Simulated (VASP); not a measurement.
TiCo (CsCl type): the bulk modulus from VASP (plane waves, PAW) at several levels of theory. Static lattice, third-order Birch-Murnaghan fit over five volumes.  The measured value holds thermal and zero-point effects that the static calculation lacks.

```json
[
 {"level": "LDA", "bulk modulus (GPa)": "209", "error against measurement": "+35.9 %"},
 {"level": "PBE", "bulk modulus (GPa)": "176", "error against measurement": "+14.6 %"},
 {"level": "PBEsol", "bulk modulus (GPa)": "193", "error against measurement": "+25.4 %"},
 {"level": "RPBE", "bulk modulus (GPa)": "165", "error against measurement": "+7.0 %"},
 {"level": "AM05", "bulk modulus (GPa)": "191", "error against measurement": "+24.3 %"},
 {"level": "PBE-D3(BJ)", "bulk modulus (GPa)": "192", "error against measurement": "+24.4 %"},
 {"level": "PBE-D4", "bulk modulus (GPa)": "185", "error against measurement": "+20.1 %"},
 {"level": "optB88-vdW", "bulk modulus (GPa)": "181", "error against measurement": "+17.3 %"},
 {"level": "rev-vdW-DF2", "bulk modulus (GPa)": "185", "error against measurement": "+19.8 %"},
 {"level": "SCAN", "bulk modulus (GPa)": "191", "error against measurement": "+23.8 %"},
 {"level": "r2SCAN", "bulk modulus (GPa)": "191", "error against measurement": "+23.8 %"}
]
```

Measured: 154 GPa (as given by Yamada et al., (2019), arXiv:1910.09660).

The cell of the LDA run:

```cif
data_CoTi
_chemical_formula_sum 'Ti1 Co1'
_space_group_name_H-M_alt 'Pm-3m'
_space_group_IT_number 221
_space_group_name_Hall '-P 4 2 3'
_cell_length_a 2.90024
_cell_length_b 2.90024
_cell_length_c 2.90024
_cell_angle_alpha 90.000
_cell_angle_beta 90.000
_cell_angle_gamma 90.000
loop_
_atom_site_label
_atom_site_type_symbol
_atom_site_symmetry_multiplicity
_atom_site_Wyckoff_symbol
_atom_site_fract_x
_atom_site_fract_y
_atom_site_fract_z
_atom_site_occupancy
Ti1 Ti 1 a 0.00000 0.00000 0.00000 1
Co1 Co 1 b 0.50000 0.50000 0.50000 1
```

Only levels that ran to the end are used. Left out are those held back, those with too coarse a band path, GW runs whose mesh misses a band edge, hybrids' fits of cells that aren't cubic and levels without matching references; a question may draw on a part of the rest.

The compound is TiCo in the CsCl type structure.
